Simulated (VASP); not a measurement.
# NaMoO3 (Pm-3m) in VASP: relaxation of cell and atoms with PBEsol+D3(BJ)

Aim: the relaxation of cell and atoms of NaMoO3 with PBEsol+D3(BJ).

Program: VASP 6.6.1. These are calculated values, not measurements. Logs are shortened: lines on timing, memory, paths and dates and some standing lists are left out, and cuts for length are marked.

### 1 The cell of the first run

The structure is cubic, space group Pm-3m (No. 221). The conventional cell has a = 3.949 Å, b = 3.949 Å, c = 3.949 Å, α = 90.00°, β = 90.00°, γ = 90.00°. Na (site symmetry m-3m) has 12 O at 2.79 Å and 8 Mo at 3.42 Å within 3.7 Å. Within 2.6 Å of Mo (site symmetry m-3m) lie 6 O at 1.97 Å. O (site symmetry 4/mmm) has 2 Mo at 1.97 Å within 2.6 Å.

### 2 Relaxation of cell and atoms, PBEsol+D3(BJ)

Input file INCAR:

```
SYSTEM = NaMoO3
  ALGO = Normal
  EDIFF = 1E-7
  EDIFFG = -0.005
  ENCUT = 600
  GGA = PS
  GGA_COMPAT = .False.
  IBRION = 2
  ISIF = 3
  ISMEAR = -1
  IVDW = 12
  LASPH = .True.
  LCHARG = .False.
  LREAL = .False.
  LWAVE = .False.
  NELM = 120
  NELMIN = 4
  NSW = 80
  PREC = Accurate
  SIGMA = 0.1
```

Input file KPOINTS:

```
k-points
0
Gamma
  5 5 5
  0 0 0
```

Input file POSCAR:

```
NaMoO3
1.0
    3.9488820000      0.0000000000      0.0000000000
    0.0000000000      3.9488820000      0.0000000000
    0.0000000000      0.0000000000      3.9488820000
Na Mo O
1 1 3
Direct
    0.5000000000      0.5000000000      0.5000000000
    0.0000000000      0.0000000000      0.0000000000
    0.5000000000      0.0000000000      0.0000000000
    0.0000000000      0.5000000000      0.0000000000
    0.0000000000      0.0000000000      0.5000000000
```

Potentials or basis: VASP PAW PBE potentials, release 64 (Na_pv, Mo_sv, O).

Run with:

```console
$ cat potpaw_PBE.64/Na_pv/POTCAR potpaw_PBE.64/Mo_sv/POTCAR potpaw_PBE.64/O/POTCAR > POTCAR
$ mpirun -np 1 vasp_std > vasp.out
```

OUTCAR:

```text
SYSTEM = NaMoO3
   EDIFF = 1E-7
   EDIFFG = -0.005
   ENCUT = 600
   GGA = PS
   IBRION = 2
   ISIF = 3
   ISMEAR = -1
   IVDW = 12
   LASPH = .True.
   LREAL = .False.
   NELM = 120
   NELMIN = 4
   NSW = 80
   PREC = Accurate
 IVDW          = 12

 ion  position               nearest neighbor table
   1  0.500  0.500  0.500-
   2  0.000  0.000  0.000-   3 1.97   4 1.97   5 1.97   5 1.97   4 1.97   3 1.97
   3  0.500  0.000  0.000-   2 1.97   2 1.97
   4  0.000  0.500  0.000-   2 1.97   2 1.97
   5  0.000  0.000  0.500-   2 1.97   2 1.97

  LATTYP: Found a simple cubic cell.
 ALAT       =     3.9488820000

  Lattice vectors:

 A1 = (   3.9488820000,   0.0000000000,   0.0000000000)
 A2 = (   0.0000000000,   3.9488820000,   0.0000000000)
 A3 = (   0.0000000000,   0.0000000000,   3.9488820000)

Analysis of symmetry for initial positions (statically):
=====================================================================
 Subroutine PRICEL returns:
 Original cell was already a primitive cell.

 Routine SETGRP: Setting up the symmetry group for a
 simple cubic supercell.

 Subroutine GETGRP returns: Found 48 space group operations
 (whereof 48 operations were pure point group operations)
 out of a pool of 48 trial point group operations.

The static configuration has the point symmetry O_h .

Analysis of symmetry for dynamics (positions and initial velocities):
=====================================================================
 Subroutine PRICEL returns:
 Original cell was already a primitive cell.

 Routine SETGRP: Setting up the symmetry group for a
 simple cubic supercell.

 Subroutine GETGRP returns: Found 48 space group operations
 (whereof 48 operations were pure point group operations)
 out of a pool of 48 trial point group operations.

The dynamic configuration has the point symmetry O_h .

 Subroutine INISYM returns: Found 48 space group operations
 (whereof 48 operations are pure point group operations),
 and found     1 'primitive' translations

----------------------------------------------------------------------------------------

                                     Primitive cell

  volume of cell :      61.5776

  direct lattice vectors                    reciprocal lattice vectors
     3.948882000  0.000000000  0.000000000     0.253236232  0.000000000  0.000000000
     0.000000000  3.948882000  0.000000000     0.000000000  0.253236232  0.000000000
     0.000000000  0.000000000  3.948882000     0.000000000  0.000000000  0.253236232

[... 50 lines left out ...]
  0.400000  0.200000  0.000000     24.000000
  0.400000  0.400000  0.000000     12.000000
  0.200000  0.200000  0.200000      8.000000
  0.400000  0.200000  0.200000     24.000000
  0.400000  0.400000  0.200000     24.000000
  0.400000  0.400000  0.400000      8.000000
   k-points           NKPTS =     10   k-points in BZ     NKDIM =     10   number of bands    NBANDS=     23
   number of dos      NEDOS =    301   number of ions     NIONS =      5
   total plane-waves  NPLWV =  32768
   dimension x,y,z NGX =    32 NGY =   32 NGZ =   32
   dimension x,y,z NGXF=    64 NGYF=   64 NGZF=   64
   ions per type =               1   1   3
   NGX,Y,Z   is equivalent  to a cutoff of  13.47, 13.47, 13.47 a.u.
   NGXF,Y,Z  is equivalent  to a cutoff of  26.94, 26.94, 26.94 a.u.
 SYSTEM =  NaMoO3
   PREC   = accura    normal or accurate (medium, high low for compatibility)
   ISTART =      0    job   : 0-new  1-cont  2-samecut
   ICHARG =      2    charge: 1-file 2-atom 10-const
   ISPIN  =      1    spin polarized calculation?
   LNONCOLLINEAR =      F non collinear calculations
   LSORBIT =      F    spin-orbit coupling
   LASPH  =      T    aspherical Exc in radial PAW
   ENCUT  =  600.0 eV  44.10 Ry    6.64 a.u.   7.89  7.89  7.89*2*pi/ulx,y,z
   NELM   =    120;   NELMIN=  4; NELMDL= -5     # of ELM steps
   EDIFF  = 0.1E-06   stopping-criterion for ELM
   LREAL  =      F    real-space projection
   EDIFFG = -.5E-02   stopping-criterion for IOM
   NSW    =     80    number of steps for IOM
   IBRION =      2    ionic relax: 0-MD 1-quasi-New 2-CG
   NFREE  =      1    steps in history (QN), initial steepest desc. (CG)
   ISIF   =      3    stress and relaxation
   ISYM   =      2    0-nonsym 1-usesym 2-fastsym
   POTIM  = 0.5000    time-step for ionic-motion
   TEBEG  =    0.0;   TEEND  =   0.0 temperature during run
   PSTRESS=    0.0 pullay stress
   NELECT =      39.0000    total number of electrons
   NUPDOWN=      -1.0000    fix difference up-down
   EMIN   =  10.00;   EMAX   =-10.00  energy-range for DOS
   EFERMI =   0.00;   METHOD = LEGACY
   ISMEAR =    -1;   SIGMA  =   0.10  broadening in eV -4-tet -1-fermi 0-gaus
   EFERMI_NEDOS =   21; number of points for ismear=-14 and -15
   IALGO  =     38    algorithm
   IMIX   =      4    mixing-type and parameters
     AMIX     =   0.40;   BMIX     =  1.00
     AMIX_MAG =   1.60;   BMIX_MAG =  1.00
  volume/ion in A,a.u.               =      12.32        83.11
  Fermi-wavevector in a.u.,A,eV,Ry     =   1.405904  2.656773 26.892799  1.976565
  Thomas-Fermi vector in A             =   2.528318
   LORBIT       =      0    0 simple, 1 ext, 2 COOP (PROOUT), +10 PAW based schemes
   GGA     = PS    functional components
   LHFCALC =     F    Hartree Fock is set to
   AEXX    =    0.0000 exact exchange contribution
   IVDW    =    12    specifies the selected vdW correction
   LEPSILON=     F    determine dielectric tensor
   LRPA    =     F    only Hartree local field effects (RPA)
 conjugate gradient relaxation of ions
 non-spin polarized calculation
  energy-cutoff  :      600.00
  volume of cell :       61.58
 maximum number of plane-waves:      2103
 NGX is ok and might be reduce to    32
   NGX = 15   NGY = 15   NGZ = 15

--------------------------------------- Ionic step        1  -------------------------------------------

 number of electron      38.9999984 magnetization

 Free energy of the ion-electron system (eV)
  ---------------------------------------------------
  ext. energy  EPLUGINS =         0.00000000
  ---------------------------------------------------
  free energy    TOTEN  =       -39.05655740 eV

  energy without entropy =      -38.99484624  energy(sigma->0) =      -39.02570182

------------------------ aborting loop because EDIFF is reached ----------------------------------------

 Edisp (eV)   -0.90138

 E8    (eV) :    -0.5729
[... 120 lines left out ...]
--------------------------------------- Ionic step        4  -------------------------------------------

 number of electron      39.0000001 magnetization

 Free energy of the ion-electron system (eV)
  ---------------------------------------------------
  ext. energy  EPLUGINS =         0.00000000
  ---------------------------------------------------
  free energy    TOTEN  =       -39.20349924 eV

  energy without entropy =      -39.14645763  energy(sigma->0) =      -39.17497843

 E-fermi :   5.7689     XC(G=0): -11.0437

 val. band max:        5.7154412280   @ k =   0.2000   0.2000   0.0000
 cond. band min:       6.0180677973   @ k =   0.2000   0.2000   0.2000
 fundamental gap:      0.3026265693
 Fermi energy:         5.7689201146

 k-point     1 :       0.0000    0.0000    0.0000
  band No.  band energies     occupation
      1     -56.9806      2.00000
      2     -31.1724      2.00000
      3     -31.1724      2.00000
      4     -31.1724      2.00000
      5     -17.8883      2.00000
      6     -17.8883      2.00000
[... 285 lines left out ...]
  FREE ENERGIE OF THE ION-ELECTRON SYSTEM (eV)
  ---------------------------------------------------
  free  energy   TOTEN  =       -40.1830512012 eV

  energy  without entropy=      -40.1260095864  energy(sigma->0) =      -40.15453039

 reached required accuracy - stopping structural energy minimisation
```

OSZICAR:

```text
N       E                     dE             d eps       ncg     rms          rms(c)
DAV:   1     0.462645774554E+03    0.46265E+03   -0.23060E+04   460   0.208E+03
DAV:   2    -0.666892443455E+01   -0.46931E+03   -0.45989E+03   523   0.562E+02
DAV:   3    -0.462474605868E+02   -0.39579E+02   -0.39398E+02   565   0.154E+02
[... 39 lines left out ...]
DAV:   2    -0.392035893740E+02    0.62583E-03   -0.13694E-03   460   0.364E-01    0.990E-02
DAV:   3    -0.392035028001E+02    0.86574E-04   -0.44072E-04   460   0.158E-01    0.200E-02
DAV:   4    -0.392034988494E+02    0.39507E-05   -0.17544E-05   595   0.380E-02    0.190E-02
DAV:   5    -0.392034993240E+02   -0.47463E-06   -0.41139E-06   532   0.184E-02    0.359E-03
DAV:   6    -0.392034992401E+02    0.83910E-07   -0.70667E-07   488   0.625E-03
   4 F= -.40183051E+02 E0= -.40154530E+02  d E =-.225118E+00
```

CONTCAR:

```text
NaMoO3
   1.00000000000000
     3.8454094272094448   -0.0000000000000000    0.0000000000000000
     0.0000000000000000    3.8454094272094448    0.0000000000000000
     0.0000000000000000   -0.0000000000000000    3.8454094272094448
  Na              Mo              O
     1     1     3
Direct
     0.5000000000000000    0.5000000000000000    0.5000000000000000
     0.0000000000000000    0.0000000000000000    0.0000000000000000
     0.5000000000000000    0.0000000000000000    0.0000000000000000
     0.0000000000000000    0.5000000000000000    0.0000000000000000
     0.0000000000000000    0.0000000000000000    0.5000000000000000

  0.00000000E+00  0.00000000E+00  0.00000000E+00
  0.00000000E+00  0.00000000E+00  0.00000000E+00
  0.00000000E+00  0.00000000E+00  0.00000000E+00
  0.00000000E+00  0.00000000E+00  0.00000000E+00
  0.00000000E+00  0.00000000E+00  0.00000000E+00
```

Wall time 34 s (1 thread of Intel Xeon 8481C, shared host); peak memory 0.2 GiB.

What came out:

| Quantity | Value |
| --- | --- |
| Free energy | -40.1831 eV |
| Relaxed volume | 11.37 Å³/atom |
| Relaxed cell | a = 3.845 Å, b = 3.845 Å, c = 3.845 Å, α = 90.00°, β = 90.00°, γ = 90.00° |
| Space group after relaxing (to 0.1 Å) | Pm-3m (No. 221) |
| Energy gained by relaxing | 45.0 meV/atom |
| Ionic steps | 4 |
| Pressure after relaxing | 0.1 GPa |
| Band gap on the k mesh | zero (an odd number of electrons rules out a gap without spin polarisation) |
| Dispersion energy per atom | -0.196 eV |

The path:
| step | energy change (eV) | largest force (eV/Å) | pressure (GPa) | volume (Å³) |
| --- | --- | --- | --- | --- |
| 1 | 0.0000 | 0.0000 | -14.26 | 61.58 |
| 2 | 0.0618 | 0.0000 | 21.75 | 52.32 |
| 3 | -0.2251 | 0.0000 | -0.29 | 56.95 |
| 4 | -0.2251 | 0.0000 | 0.06 | 56.86 |

Final structure:
```xyz
5
Lattice="3.8454 0.0000 0.0000 0.0000 3.8454 0.0000 0.0000 0.0000 3.8454" Properties=species:S:1:pos:R:3 pbc="T T T"
Na    1.9227    1.9227    1.9227
Mo    0.0000    0.0000    0.0000
O     1.9227    0.0000    0.0000
O     0.0000    1.9227    0.0000
O     0.0000    0.0000    1.9227
```

Caveat: the PAW data sets were made with another functional, which shifts forces and pressure a little; an odd number of electrons without spin polarisation forces a metal; a magnetic or distorted state may lie lower.

The gap in the log of VASP goes by the Fermi energy; the results here count the filled bands.